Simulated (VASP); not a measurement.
# Ca4Zn7Sb8 (a cell with a defect) in VASP: further runs, part 2 of 2

VASP 6.6.1.

**3. Single point, PBE**

Contents of INCAR:

```
SYSTEM = Ca4Zn7Sb8
PREC = Accurate ; ENCUT = 520
EDIFF = 1E-6 ; ISMEAR = 0
SIGMA = 0.1 ; LREAL = Auto
LASPH = .TRUE. ; NELM = 100
ALGO = Fast ; ISIF = 2
LWAVE = .FALSE. ; LCHARG = .FALSE.
GGA = PE ; NBANDS = 97
```

Contents of KPOINTS:

```
Automatic mesh
0
G
  2 2 2
  0 0 0
```

Contents of POSCAR:

```
Ca4Zn7Sb8
1.0
    8.9944926200      0.0000003600      0.0000000000
   -4.4972460000      7.7894592800      0.0000000000
    0.0000000000      0.0000000000      7.5585330000
Zn Ca Sb
7 4 8
Direct
    0.1773018319      0.3381402793      0.6450284731
    0.3411140972      0.1607944573      0.3704582622
    0.3411139072      0.6792920647      0.3704598498
    0.6602118668      0.3388337582      0.6288505984
    0.8240049405      0.1614869092      0.3542544565
    0.6602154357      0.8203635878      0.6288483493
    1.0006498866      0.7498015497      0.4996582009
    0.0006575617      0.0112394194     -0.0003500679
    0.0006571519      0.4883946193     -0.0003503325
    0.5183743621      0.0086760597      0.0027632346
    0.4829317008      0.4909521558     -0.0034347935
    0.1700116935      0.3344929147      0.2702136777
    0.3269128234      0.1493545111      0.7360416367
    0.1793659987      0.8391700503      0.2224327128
    0.3269135412      0.6765368035      0.7360420336
    0.6744015918      0.3502764003      0.2632692085
    0.8312950285      0.1651368413      0.7291062962
    0.6744000321      0.8230975382      0.2632659009
    0.8219346283      0.6604577441      0.7768889810
```

Potentials or basis: VASP PAW PBE potentials, release 64 (Zn, Ca_sv, Sb).

The run is started by

```
cat potpaw_PBE.64/Zn/POTCAR potpaw_PBE.64/Ca_sv/POTCAR potpaw_PBE.64/Sb/POTCAR > POTCAR
mpirun -np 1 vasp_std > vasp.out
```

OUTCAR:

```text
SYSTEM = Ca4Zn7Sb8
   PREC = Accurate
   ENCUT = 520
   EDIFF = 1E-6
   ISMEAR = 0
   LREAL = Auto
   LASPH = .TRUE.
   NELM = 100
   ISIF = 2
   GGA = PE

 ion  position               nearest neighbor table
   1  0.177  0.338  0.645-  15 2.73  13 2.73  17 2.77  12 2.83
   2  0.341  0.161  0.370-  16 2.73  14 2.74  13 2.77  12 2.79
   3  0.341  0.679  0.370-  18 2.73  14 2.74  15 2.77  12 2.79
   4  0.660  0.339  0.629-  13 2.73  19 2.74  16 2.77  17 2.79
   5  0.824  0.161  0.354-  18 2.73  16 2.73  12 2.77  17 2.83
   6  0.660  0.820  0.629-  15 2.73  19 2.74  18 2.77  17 2.79
   7  0.001  0.750  0.500-  14 2.52  19 2.52
   8  0.001  0.011  1.000-  19 3.21  14 3.21  13 3.24  18 3.24  17 3.24  12 3.24
   9  0.001  0.488  1.000-  19 3.21  14 3.21  15 3.24  16 3.24  17 3.24  12 3.24
  10  0.518  0.009  0.003-  14 3.12  17 3.20  15 3.29  13 3.29  16 3.31  18 3.31
  11  0.483  0.491  0.997-  19 3.12  12 3.20  18 3.29  16 3.29  13 3.31  15 3.31
  12  0.170  0.334  0.270-   5 2.77   3 2.79   2 2.79   1 2.83  11 3.20   8 3.24   9 3.24
  13  0.327  0.149  0.736-   4 2.73   1 2.73   2 2.77   8 3.24  10 3.29  11 3.31
  14  0.179  0.839  0.222-   7 2.52   2 2.74   3 2.74  10 3.12   9 3.21   8 3.21
  15  0.327  0.677  0.736-   6 2.73   1 2.73   3 2.77   9 3.24  10 3.29  11 3.31
  16  0.674  0.350  0.263-   2 2.73   5 2.73   4 2.77   9 3.24  11 3.29  10 3.31
  17  0.831  0.165  0.729-   1 2.77   6 2.79   4 2.79   5 2.83  10 3.20   9 3.24   8 3.24
  18  0.674  0.823  0.263-   3 2.73   5 2.73   6 2.77   8 3.24  11 3.29  10 3.31
  19  0.822  0.660  0.777-   7 2.52   4 2.74   6 2.74  11 3.12   8 3.21   9 3.21

  LATTYP: Found a hexagonal cell.
 ALAT       =     8.9944926200
 C/A-ratio  =     0.8403512371

  Lattice vectors:

 A1 = (   8.9944926200,   0.0000003600,   0.0000000000)
 A2 = (  -4.4972460000,   7.7894592800,   0.0000000000)
 A3 = (   0.0000000000,   0.0000000000,   7.5585330000)

Analysis of symmetry for initial positions (statically):
=====================================================================
 Subroutine PRICEL returns:
 Original cell was already a primitive cell.

 Routine SETGRP: Setting up the symmetry group for a
 hexagonal supercell.

 Subroutine GETGRP returns: Found  1 space group operations
 (whereof  1 operations were pure point group operations)
 out of a pool of 24 trial point group operations.
[... 164 lines left out ...]
 RMM-DIIS sequential band-by-band and
 Gauss-broadening in eV      SIGMA  =   0.10
  energy-cutoff  :      520.00
  volume of cell :      529.57
 maximum number of plane-waves:     14332
 NGX is ok and might be reduce to    70
   NGX = 33   NGY = 33   NGZ = 29

 number of electron     163.9999985 magnetization

 Free energy of the ion-electron system (eV)
  ---------------------------------------------------
  ext. energy  EPLUGINS =         0.00000000
  ---------------------------------------------------
  free energy    TOTEN  =       -55.66486115 eV

  energy without entropy =      -55.61447828  energy(sigma->0) =      -55.63966972

 E-fermi :   3.5821     XC(G=0):  -9.1638

 val. band max:        3.5779544475   @ k =   0.5000  -0.0000   0.0000
 cond. band min:       3.5892418423   @ k =   0.5000   0.5000   0.0000
 fundamental gap:      0.0112873948
 Fermi energy:         3.5821294496

 k-point     1 :       0.0000    0.0000    0.0000
  band No.  band energies     occupation
      1     -37.4943      2.00000
      2     -37.4933      2.00000
      3     -37.4416      2.00000
      4     -37.4409      2.00000
      5     -18.5410      2.00000
      6     -18.5357      2.00000
[... 765 lines left out ...]
     93       6.5284      0.00000
     94       6.6953      0.00000
 [bands above 94 left out]

------------------------ aborting loop because EDIFF is reached ----------------------------------------

  FORCE on cell =-STRESS in cart. coord.  units (eV):
  Direction    XX          YY          ZZ          XY          YZ          ZX
  --------------------------------------------------------------------------------------
  -------------------------------------------------------------------------------------
  Total       -0.9926651     -3.1828337     -2.9263142      1.8959763     -0.8117080     -1.4007087
  in kB       -3.0032522     -9.6294843     -8.8533988      5.7361695     -2.4557768     -4.2377653
  external PRESSURE =      -7.1620451 kB  Pullay stress =       0.0000000 kB

 VOLUME and BASIS-vectors are now :
 -----------------------------------------------------------------------------
  energy-cutoff  :      520.00
  volume of cell :      529.57
      direct lattice vectors                 reciprocal lattice vectors
     8.994492620  0.000000360  0.000000000     0.111179143  0.064189302  0.000000000
    -4.497246000  7.789459280  0.000000000    -0.000000005  0.128378613  0.000000000
     0.000000000  0.000000000  7.558533000     0.000000000  0.000000000  0.132300805

 POSITION                                       TOTAL-FORCE (eV/Angst)
 -----------------------------------------------------------------------------------
      0.07404      2.63393      4.87547        -0.004128     -0.003102      0.025681
      2.34502      1.25250      2.80012        -0.011260     -0.009386     -0.000261
      0.01320      5.29132      2.80013        -0.013627     -0.005174     -0.000274
      4.41445      2.63933      4.75319         0.011615      0.009688      0.000415
      6.68526      1.25790      2.67764         0.005251      0.002639     -0.024591
      2.24893      6.39019      4.75317         0.014455      0.005275      0.000649
[... 11 lines left out ...]
      2.36421      6.41149      1.98990         0.019277      0.000654     -0.011495
      4.42264      5.14461      5.87214        -0.007715     -0.004577      0.049268
 -----------------------------------------------------------------------------------
    total drift:                               -0.007998      0.002868     -0.003981

  FREE ENERGIE OF THE ION-ELECTRON SYSTEM (eV)
  ---------------------------------------------------
  free  energy   TOTEN  =       -55.6648611469 eV

  energy  without entropy=      -55.6144782846  energy(sigma->0) =      -55.63966972
```

OSZICAR:

```text
N       E                     dE             d eps       ncg     rms          rms(c)
DAV:   1     0.140109199183E+04    0.14011E+04   -0.69869E+04  1552   0.172E+03
DAV:   2     0.950417533529E+02   -0.13061E+04   -0.12777E+04  1568   0.443E+02
DAV:   3    -0.484689030316E+02   -0.14351E+03   -0.13934E+03  1862   0.144E+02
[... 15 lines left out ...]
RMM:  19    -0.556648543225E+02   -0.55168E-05   -0.46728E-05  2622   0.155E-02    0.232E-03
RMM:  20    -0.556648576646E+02   -0.33421E-05   -0.26434E-05  2340   0.124E-02    0.124E-03
RMM:  21    -0.556648595560E+02   -0.18914E-05   -0.16922E-05  2229   0.105E-02    0.125E-03
RMM:  22    -0.556648605992E+02   -0.10432E-05   -0.10594E-05  1973   0.915E-03    0.151E-03
RMM:  23    -0.556648611469E+02   -0.54772E-06   -0.85221E-06  2037   0.851E-03
   1 F= -.55664861E+02 E0= -.55639670E+02  d E =-.503829E-01
```

Run time: 14 min. Hardware: 1 thread of Intel Xeon Platinum 8488C (Sapphire Rapids), shared host; peak memory 0.75 GiB.

What came out:

```
Free energy            : -55.6649 eV
Pressure               : -0.7 GPa
Largest force          : 0.050 eV/Å
Band gap on the k mesh : none (metal or under the smearing width)
```

Forces in eV/Å, atoms in the order of the input:
```
Zn  -0.004 -0.003  0.026
Zn  -0.011 -0.009  0.000
Zn  -0.014 -0.005  0.000
Zn   0.012  0.010  0.000
Zn   0.005  0.003 -0.025
Zn   0.014  0.005  0.001
Zn   0.000  0.000  0.001
Ca   0.000  0.001  0.000
Ca   0.001 -0.001  0.000
Ca  -0.007 -0.004  0.009
Ca   0.007  0.004 -0.009
Sb  -0.019 -0.013  0.001
Sb  -0.010 -0.017  0.010
Sb   0.007  0.005 -0.050
Sb  -0.019 -0.001  0.008
Sb   0.010  0.019 -0.011
Sb   0.017  0.010  0.001
Sb   0.019  0.001 -0.011
Sb  -0.008 -0.005  0.049
```

Stress tensor (GPa, compression positive):
```
-0.30  0.57 -0.42
 0.57 -0.96 -0.25
-0.42 -0.25 -0.89
```

Levels at points of the mesh, in eV from the Fermi level:
```csv
k point,band 78,band 79,band 80,band 81,band 82,band 83,band 84,band 85,band 86,band 87
"(0.00, 0.00, 0.00)",-0.54,-0.50,-0.19,0.44,0.51,0.66,0.83,1.00,1.02,1.72
"(0.50, 0.00, 0.00)",-0.89,-0.88,-0.33,-0.26,0.00,0.09,1.56,1.73,2.27,2.40
"(0.00, 0.50, 0.00)",-0.83,-0.71,-0.44,-0.33,-0.14,0.01,1.45,1.77,2.28,2.51
"(0.50, 0.50, 0.00)",-0.83,-0.71,-0.44,-0.33,-0.14,0.01,1.45,1.77,2.28,2.52
"(0.00, 0.00, 0.50)",-0.45,-0.39,-0.08,-0.04,0.03,0.28,0.83,1.49,1.49,1.57
"(0.50, 0.00, 0.50)",-0.85,-0.84,-0.71,-0.60,-0.19,-0.02,1.47,1.54,1.67,1.96
"(0.00, 0.50, 0.50)",-0.94,-0.70,-0.60,-0.49,-0.22,-0.17,1.50,1.60,1.63,1.93
"(0.50, 0.50, 0.50)",-0.94,-0.70,-0.60,-0.49,-0.22,-0.17,1.50,1.60,1.63,1.93
```

Caveat: the k mesh is coarse (spacing up to 0.42 Å⁻¹), so the values aren't converged. The run has no spin-orbit coupling, so splittings on Sb are missing.
